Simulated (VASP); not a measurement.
# LiSi (Fd-3m) in VASP: a series of runs

The runs below take LiSi through single point, with PBEsol.

Everything below comes from runs of VASP 6.6.1. Logs are shortened: lines on timing, memory, paths and dates and some standing lists are left out, and cuts for length are marked.

**1. The cell of the first run**

Symmetry: Fd-3m, No. 227, cubic system. The conventional cell has a = 5.962 Å, b = 5.962 Å, c = 5.962 Å, α = 90.00°, β = 90.00°, γ = 90.00°. Within 3.4 Å of Li (site symmetry -43m) lie 4 Li at 2.58 Å and 10 Si at 2.58 to 2.98 Å. Si (site symmetry -43m) has 10 Li at 2.58 to 2.98 Å and 4 Si at 2.58 Å within 3.4 Å.

**2. Single point, PBEsol**

Input file INCAR:

```
SYSTEM = LiSi
PREC = Accurate
ENCUT = 750
EDIFF = 1E-6
ISMEAR = -1
SIGMA = 0.1
LREAL = .False.
LASPH = .True.
NELM = 120
ALGO = Normal
ISIF = 2
LWAVE = .False.
LCHARG = .True.
GGA = PS
LELF = .True.
LVHAR = .True.
NBANDS = 15
GGA_COMPAT = .False.
```

Input file KPOINTS:

```
Automatic mesh
0
Gamma
  7 7 7
  0 0 0
```

Input file POSCAR:

```
LiSi
1.0
    0.0000000000      2.9808429129      2.9808429129
    2.9808429129      0.0000000000      2.9808429129
    2.9808429129      2.9808429129      0.0000000000
Li Si
2 2
Direct
    0.5000000000      0.5000000000      0.5000000000
    0.7500000000      0.7500000000      0.7500000000
    0.2500000000      0.2500000000      0.2500000000
    0.0000000000      0.0000000000      0.0000000000
```

Potentials or basis: VASP PAW PBE potentials, release 64 (Li_sv, Si).

The run is started by

```bash
$ cat potpaw_PBE.64/Li_sv/POTCAR potpaw_PBE.64/Si/POTCAR > POTCAR
$ mpirun -np 1 vasp_std > vasp.out
```

OUTCAR:

```text
SYSTEM = LiSi
   PREC = Accurate
   ENCUT = 750
   EDIFF = 1E-6
   ISMEAR = -1
   LREAL = .False.
   LASPH = .True.
   NELM = 120
   ISIF = 2
   GGA = PS

 ion  position               nearest neighbor table
   1  0.500  0.500  0.500-   3 2.58   3 2.58   3 2.58   2 2.58   3 2.58   2 2.58   2 2.58   2 2.58

   2  0.750  0.750  0.750-   1 2.58   1 2.58   1 2.58   1 2.58   4 2.58   4 2.58   4 2.58   4 2.58

   3  0.250  0.250  0.250-   4 2.58   4 2.58   4 2.58   1 2.58   4 2.58   1 2.58   1 2.58   1 2.58

   4  0.000  0.000  0.000-   2 2.58   2 2.58   2 2.58   2 2.58   3 2.58   3 2.58   3 2.58   3 2.58

  LATTYP: Found a face centered cubic cell.
 ALAT       =     5.9616858258

  Lattice vectors:

 A1 = (   0.0000000000,   2.9808429129,   2.9808429129)
 A2 = (   2.9808429129,   0.0000000000,   2.9808429129)
 A3 = (   2.9808429129,   2.9808429129,   0.0000000000)

Analysis of symmetry for initial positions (statically):
=====================================================================
 Subroutine PRICEL returns:
 Original cell was already a primitive cell.

 Routine SETGRP: Setting up the symmetry group for a
 face centered cubic supercell.

 Subroutine GETGRP returns: Found 48 space group operations
 (whereof 24 operations were pure point group operations)
 out of a pool of 48 trial point group operations.

The static configuration has the point symmetry T_d .
 The point group associated with its full space group is O_h .

Analysis of symmetry for dynamics (positions and initial velocities):
=====================================================================
 Subroutine PRICEL returns:
 Original cell was already a primitive cell.

 Routine SETGRP: Setting up the symmetry group for a
 face centered cubic supercell.

 Subroutine GETGRP returns: Found 48 space group operations
 (whereof 24 operations were pure point group operations)
 out of a pool of 48 trial point group operations.

The dynamic configuration has the point symmetry T_d .
 The point group associated with its full space group is O_h .

 Subroutine INISYM returns: Found 48 space group operations
 (whereof 24 operations are pure point group operations),
 and found     1 'primitive' translations

----------------------------------------------------------------------------------------

                                     Primitive cell

  volume of cell :      52.9721

  direct lattice vectors                    reciprocal lattice vectors
     0.000000000  2.980842913  2.980842913    -0.167737789  0.167737789  0.167737789
     2.980842913  0.000000000  2.980842913     0.167737789 -0.167737789  0.167737789
     2.980842913  2.980842913  0.000000000     0.167737789  0.167737789 -0.167737789

  length of vectors
     4.215548475  4.215548475  4.215548475     0.290530373  0.290530373  0.290530373

  position of ions in fractional coordinates (direct lattice)
     0.500000000  0.500000000  0.500000000
     0.750000000  0.750000000  0.750000000
     0.250000000  0.250000000  0.250000000
     0.000000000  0.000000000  0.000000000

  ion indices of the primitive-cell ions
   primitive index   ion index
                 1           1
                 2           2
                 3           3
                 4           4

----------------------------------------------------------------------------------------

 KPOINTS: Automatic mesh

Automatic generation of k-mesh.
 Grid dimensions read from file:
 generate k-points for:    7    7    7

 Generating k-lattice:

  Cartesian coordinates                     Fractional coordinates (reciprocal lattice)
    -0.023962541  0.023962541  0.023962541     0.142857143  0.000000000  0.000000000
     0.023962541 -0.023962541  0.023962541     0.000000000  0.142857143  0.000000000
     0.023962541  0.023962541 -0.023962541     0.000000000  0.000000000  0.142857143

  Length of vectors
     0.041504339  0.041504339  0.041504339

  Shift w.r.t. Gamma in fractional coordinates (k-lattice)
     0.000000000  0.000000000  0.000000000

 Subroutine IBZKPT returns following result:
 ===========================================

 Found     20 irreducible k-points:

 Following reciprocal coordinates:
            Coordinates               Weight
  0.000000  0.000000  0.000000      1.000000
  0.142857  0.000000  0.000000      8.000000
  0.285714  0.000000  0.000000      8.000000
  0.428571  0.000000  0.000000      8.000000
  0.142857  0.142857  0.000000      6.000000
  0.285714  0.142857  0.000000     24.000000
[... 12 lines left out ...]
 -0.428571  0.428571  0.142857     24.000000
 -0.285714  0.428571  0.142857     24.000000
   k-points           NKPTS =     20   k-points in BZ     NKDIM =     20   number of bands    NBANDS=     15
   number of dos      NEDOS =    301   number of ions     NIONS =      4
   total plane-waves  NPLWV =  64000
   dimension x,y,z NGX =    40 NGY =   40 NGZ =   40
   dimension x,y,z NGXF=    80 NGYF=   80 NGZF=   80
   ions per type =               2   2
   NGX,Y,Z   is equivalent  to a cutoff of  15.77, 15.77, 15.77 a.u.
   NGXF,Y,Z  is equivalent  to a cutoff of  31.55, 31.55, 31.55 a.u.
 SYSTEM =  LiSi
   PREC   = accura    normal or accurate (medium, high low for compatibility)
   ISTART =      0    job   : 0-new  1-cont  2-samecut
   ICHARG =      2    charge: 1-file 2-atom 10-const
   ISPIN  =      1    spin polarized calculation?
   LNONCOLLINEAR =      F non collinear calculations
   LSORBIT =      F    spin-orbit coupling
   LASPH  =      T    aspherical Exc in radial PAW
   ENCUT  =  750.0 eV  55.12 Ry    7.42 a.u.   9.41  9.41  9.41*2*pi/ulx,y,z
   NELM   =    120;   NELMIN=  2; NELMDL= -5     # of ELM steps
   EDIFF  = 0.1E-05   stopping-criterion for ELM
   LREAL  =      F    real-space projection
   EDIFFG = 0.1E-04   stopping-criterion for IOM
   NSW    =      0    number of steps for IOM
   IBRION =     -1    ionic relax: 0-MD 1-quasi-New 2-CG
   NFREE  =      0    steps in history (QN), initial steepest desc. (CG)
   ISIF   =      2    stress and relaxation
   ISYM   =      2    0-nonsym 1-usesym 2-fastsym
   POTIM  = 0.5000    time-step for ionic-motion
   TEBEG  =    0.0;   TEEND  =   0.0 temperature during run
   PSTRESS=    0.0 pullay stress
   NELECT =      14.0000    total number of electrons
   NUPDOWN=      -1.0000    fix difference up-down
   EMIN   =  10.00;   EMAX   =-10.00  energy-range for DOS
   EFERMI =   0.00;   METHOD = LEGACY
   ISMEAR =    -1;   SIGMA  =   0.10  broadening in eV -4-tet -1-fermi 0-gaus
   EFERMI_NEDOS =   21; number of points for ismear=-14 and -15
   IALGO  =     38    algorithm
   IMIX   =      4    mixing-type and parameters
     AMIX     =   0.40;   BMIX     =  1.00
     AMIX_MAG =   1.60;   BMIX_MAG =  1.00
  volume/ion in A,a.u.               =      13.24        89.37
  Fermi-wavevector in a.u.,A,eV,Ry     =   1.050594  1.985336 15.017412  1.103749
  Thomas-Fermi vector in A             =   2.185604
   LORBIT       =      0    0 simple, 1 ext, 2 COOP (PROOUT), +10 PAW based schemes
   GGA     = PS    functional components
   LHFCALC =     F    Hartree Fock is set to
   AEXX    =    0.0000 exact exchange contribution
   IVDW    =     0    specifies the selected vdW correction
   LEPSILON=     F    determine dielectric tensor
   LRPA    =     F    only Hartree local field effects (RPA)
 non-spin polarized calculation
  energy-cutoff  :      750.00
  volume of cell :       52.97
 maximum number of plane-waves:      2502
 NGX is ok and might be reduce to    40
   NGX = 19   NGY = 19   NGZ = 19

 number of electron      14.0000001 magnetization

 Free energy of the ion-electron system (eV)
  ---------------------------------------------------
  ext. energy  EPLUGINS =         0.00000000
  ---------------------------------------------------
  free energy    TOTEN  =       -15.19155228 eV

  energy without entropy =      -15.10488942  energy(sigma->0) =      -15.14822085

 E-fermi :   6.8824     XC(G=0): -10.0092

 val. band max:        6.8609034725   @ k =  -0.4286   0.4286   0.1429
 cond. band min:       6.8963243712   @ k =  -0.2857   0.4286   0.1429
 fundamental gap:      0.0354208986
 Fermi energy:         6.8824034952

 k-point     1 :       0.0000    0.0000    0.0000
  band No.  band energies     occupation
      1     -38.8684      2.00000
      2     -38.7860      2.00000
      3      -4.9981      2.00000
      4       5.3406      2.00000
      5       5.3406      2.00000
      6       5.3406      2.00000
      7       6.1938      1.99796
      8       6.4952      1.95923
      9       6.4952      1.95923
     10       6.4952      1.95923
     11      11.1689      0.00000
     12      11.1689      0.00000
     13      11.1689      0.00000
     14      11.8258      0.00000
     15      11.8258      0.00000

 k-point     2 :       0.1429    0.0000    0.0000
  band No.  band energies     occupation
      1     -38.8653      2.00000
      2     -38.7890      2.00000
      3      -4.8089      2.00000
      4       3.2065      2.00000
      5       4.8869      2.00000
      6       4.8869      2.00000
      7       6.1689      1.99841
      8       7.0759      0.25232
      9       7.0759      0.25232
     10       8.6055      0.00000
     11       9.9631      0.00000
     12       9.9631      0.00000
     13      11.5036      0.00000
     14      13.1626      0.00000
     15      13.8500      0.00000

 k-point     3 :       0.2857    0.0000    0.0000
  band No.  band energies     occupation
      1     -38.8572      2.00000
      2     -38.7967      2.00000
      3      -4.2724      2.00000
      4       1.0330      2.00000
      5       4.4075      2.00000
      6       4.4075      2.00000
      7       5.8336      1.99994
      8       7.1663      0.11056
      9       7.1663      0.11056
     10      10.3173      0.00000
     11      10.3173      0.00000
     12      11.0545      0.00000
     13      11.9513      0.00000
     14      15.1662      0.00000
     15      16.6529      0.00000

 k-point     4 :       0.4286    0.0000    0.0000
  band No.  band energies     occupation
      1     -38.8488      2.00000
      2     -38.8048      2.00000
      3      -3.5939      2.00000
      4      -0.4836      2.00000
      5       4.1853      2.00000
      6       4.1853      2.00000
      7       5.6141      1.99999
      8       6.7447      1.59688
      9       6.7447      1.59687
     10      12.1513      0.00000
     11      12.2832      0.00000
     12      12.2832      0.00000
     13      13.1514      0.00000
     14      14.9183      0.00000
     15      14.9183      0.00000
[... 235 lines left out ...]
 k-point    18 :      -0.4286    0.2857    0.1429
  band No.  band energies     occupation
      1     -38.8412      2.00000
      2     -38.8122      2.00000
      3      -3.0501      2.00000
      4      -0.6406      2.00000
      5       1.9864      2.00000
      6       2.9758      2.00000
      7       6.8289      1.26146
      8       7.6674      0.00078
      9       9.2608      0.00000
     10      10.0095      0.00000
     11      11.8102      0.00000
     12      12.7782      0.00000
     13      13.8624      0.00000
     14      15.3075      0.00000
     15      16.6494      0.00000

 k-point    19 :      -0.4286    0.4286    0.1429
  band No.  band energies     occupation
      1     -38.8349      2.00000
      2     -38.8184      2.00000
      3      -2.5830      2.00000
      4      -1.0536      2.00000
      5       1.9761      2.00000
      6       2.2567      2.00000
      7       6.8202      1.30127
      8       6.8609      1.10709
      9       9.7573      0.00000
     10      11.6687      0.00000
     11      12.3636      0.00000
     12      13.5485      0.00000
     13      14.5723      0.00000
     14      15.3716      0.00000
     15      16.9247      0.00000

 k-point    20 :      -0.2857    0.4286    0.1429
  band No.  band energies     occupation
      1     -38.8324      2.00000
      2     -38.8210      2.00000
      3      -2.3068      2.00000
      4      -1.3629      2.00000
      5       1.6181      2.00000
      6       2.3579      2.00000
      7       6.8963      0.93051
      8       8.5288      0.00000
      9       9.5336      0.00000
     10       9.6888      0.00000
     11      12.3585      0.00000
     12      12.7459      0.00000
     13      14.9593      0.00000
     14      15.2352      0.00000
     15      17.2848      0.00000

------------------------ aborting loop because EDIFF is reached ----------------------------------------

  FORCE on cell =-STRESS in cart. coord.  units (eV):
  Direction    XX          YY          ZZ          XY          YZ          ZX
  --------------------------------------------------------------------------------------
  -------------------------------------------------------------------------------------
  Total        1.6178099      1.6178099      1.6178099      0.0000000      0.0000000     -0.0000000
  in kB       48.9317557     48.9317557     48.9317557      0.0000000      0.0000000     -0.0000000
  external PRESSURE =      48.9317557 kB  Pullay stress =       0.0000000 kB

 VOLUME and BASIS-vectors are now :
 -----------------------------------------------------------------------------
  energy-cutoff  :      750.00
  volume of cell :       52.97
      direct lattice vectors                 reciprocal lattice vectors
     0.000000000  2.980842913  2.980842913    -0.167737789  0.167737789  0.167737789
     2.980842913  0.000000000  2.980842913     0.167737789 -0.167737789  0.167737789
     2.980842913  2.980842913  0.000000000     0.167737789  0.167737789 -0.167737789

 POSITION                                       TOTAL-FORCE (eV/Angst)
 -----------------------------------------------------------------------------------
      2.98084      2.98084      2.98084         0.000000      0.000000      0.000000
      4.47126      4.47126      4.47126        -0.000000     -0.000000     -0.000000
      1.49042      1.49042      1.49042         0.000000     -0.000000      0.000000
      0.00000      0.00000      0.00000        -0.000000      0.000000     -0.000000
 -----------------------------------------------------------------------------------
    total drift:                               -0.000000     -0.000000      0.000000

  FREE ENERGIE OF THE ION-ELECTRON SYSTEM (eV)
  ---------------------------------------------------
  free  energy   TOTEN  =       -15.1915522769 eV

  energy  without entropy=      -15.1048894240  energy(sigma->0) =      -15.14822085
```

Run time: 20 s. Hardware: 1 thread of Intel Xeon Platinum 8375C at 2.90GHz (Ice Lake), shared host; peak memory 0.23 GiB.

Results:

* Free energy: -15.1916 eV
* Pressure: 4.9 GPa
* Band gap on the k mesh: zero (band 7 reaches 7.07 eV, above the bottom of band 8 at 5.96 eV)

Levels at points of the mesh, in eV from the Fermi level:
```tsv
k point	band 3	band 4	band 5	band 6	band 7	band 8	band 9	band 10	band 11	band 12
(0.00, 0.00, 0.00)	-11.88	-1.54	-1.54	-1.54	-0.69	-0.39	-0.39	-0.39	4.29	4.29
```

Caveat: the PAW data sets were made with another functional, which shifts forces and pressure a little.

**3. Single point, PBEsol**

This run uses another cell than the first one, of 13.84 Å³/atom, 1.045 times its volume.

Input file INCAR:

```
PREC     = Accurate       # precision mode
ENCUT    = 750            # plane-wave cutoff, eV
EDIFF    = 1E-6           # SCF threshold, eV
ISMEAR   = -1             # smearing method
SIGMA    = 0.1            # smearing width, eV
LREAL    = F              # projectors in reciprocal space
LASPH    = T              # aspherical terms in the spheres
NELM     = 120            # most SCF steps
ALGO     = Normal         # electronic algorithm
ISIF     = 2              # what is computed and relaxed
LWAVE    = F              # write WAVECAR
LCHARG   = F              # write CHGCAR
GGA      = PS             # functional
NBANDS   = 15             # bands
GGA_COMPAT= F
```

Input file KPOINTS:

```
Automatic mesh
0
Gamma
  7 7 7
```

Input file POSCAR:

```
LiSi
1.0
    0.0000000000      3.0253396658      3.0253396658
    3.0253396658      0.0000000000      3.0253396658
    3.0253396658      3.0253396658      0.0000000000
Li Si
2 2
Direct
    0.5000000000      0.5000000000      0.5000000000
    0.7500000000      0.7500000000      0.7500000000
    0.2500000000      0.2500000000      0.2500000000
    0.0000000000      0.0000000000      0.0000000000
```

Potentials or basis: VASP PAW PBE potentials, release 64 (Li_sv, Si).

The run is started by

```bash
$ cat potpaw_PBE.64/Li_sv/POTCAR potpaw_PBE.64/Si/POTCAR > POTCAR
$ mpirun -np 1 vasp_std > vasp.out
```

Wall time 19 s (1 thread of Intel Xeon Platinum 8375C at 2.90GHz (Ice Lake), shared host); peak memory 0.23 GiB.

Results (log left out):

* Free energy: -15.2464 eV
* Pressure: 2.3 GPa
* Band gap on the k mesh: zero (band 7 reaches 6.66 eV, above the bottom of band 8 at 5.56 eV)

Levels at points of the mesh, in eV from the Fermi level:
| k point | band 5 | band 6 | band 7 | band 8 | band 9 | band 10 |
| --- | --- | --- | --- | --- | --- | --- |
| (0.00, 0.00, 0.00) | -1.47 | -1.47 | -1.02 | -0.32 | -0.32 | -0.32 |

Caveat: the PAW data sets were made with another functional, which shifts forces and pressure a little.

**4. Single point, PBEsol**

This run uses another cell than the first one, of 14.45 Å³/atom, 1.091 times its volume.

Input file INCAR:

```
SYSTEM = LiSi
  ALGO = Normal
  EDIFF = 1E-6
  ENCUT = 750
  GGA = PS
  GGA_COMPAT = .FALSE.
  ISIF = 2
  ISMEAR = -1
  LASPH = .TRUE.
  LCHARG = .FALSE.
  LREAL = .FALSE.
  LWAVE = .FALSE.
  NBANDS = 15
  NELM = 120
  PREC = Accurate
  SIGMA = 0.1
```

Input file KPOINTS:

```
k-points
0
G
  7 7 7
  0 0 0
```

Input file POSCAR:

```
LiSi
1.0
    0.0000000000      3.0685646438      3.0685646438
    3.0685646438      0.0000000000      3.0685646438
    3.0685646438      3.0685646438      0.0000000000
Li Si
2 2
Direct
    0.5000000000      0.5000000000      0.5000000000
    0.7500000000      0.7500000000      0.7500000000
    0.2500000000      0.2500000000      0.2500000000
    0.0000000000      0.0000000000      0.0000000000
```

The run is started by

```bash
$ cat potpaw_PBE.64/Li_sv/POTCAR potpaw_PBE.64/Si/POTCAR > POTCAR
$ mpirun -np 1 vasp_std > vasp.out
```

Run time: 19 s. Hardware: 1 thread of Intel Xeon Platinum 8375C at 2.90GHz (Ice Lake), shared host; peak memory 0.22 GiB.

Results (log left out):

* Free energy: -15.2666 eV
* Pressure: 0.3 GPa
* Band gap on the k mesh: zero (band 7 reaches 6.23 eV, above the bottom of band 8 at 5.19 eV)

Levels at points of the mesh, in eV from the Fermi level:
| k point | band 5 | band 6 | band 7 | band 8 | band 9 | band 10 |
| --- | --- | --- | --- | --- | --- | --- |
| (0.00, 0.00, 0.00) | -1.40 | -1.40 | -1.32 | -0.26 | -0.26 | -0.26 |

Caveat: the PAW data sets were made with another functional, which shifts forces and pressure a little.

**5. Summary**

```tsv
cell	gap on the mesh (eV)	pressure (GPa)
a = 4.216 Å, angles 60.0°, 4 atoms	none	4.9
a = 4.278 Å, angles 60.0°, 4 atoms	none	2.3
a = 4.340 Å, angles 60.0°, 4 atoms	none	0.3
```

Alike in all rows: task single point; level PBEsol; potentials or basis VASP PAW PBE potentials, release 64 (Li_sv, Si); no spin polarisation; k mesh 7 × 7 × 7; cutoff (eV) 750; smearing fermi-dirac 0.1 eV.

Caveats: the PAW data sets were made with another functional, which shifts forces and pressure a little.

Total energies depend on the potentials used, so only differences within one code and one set of settings carry meaning.
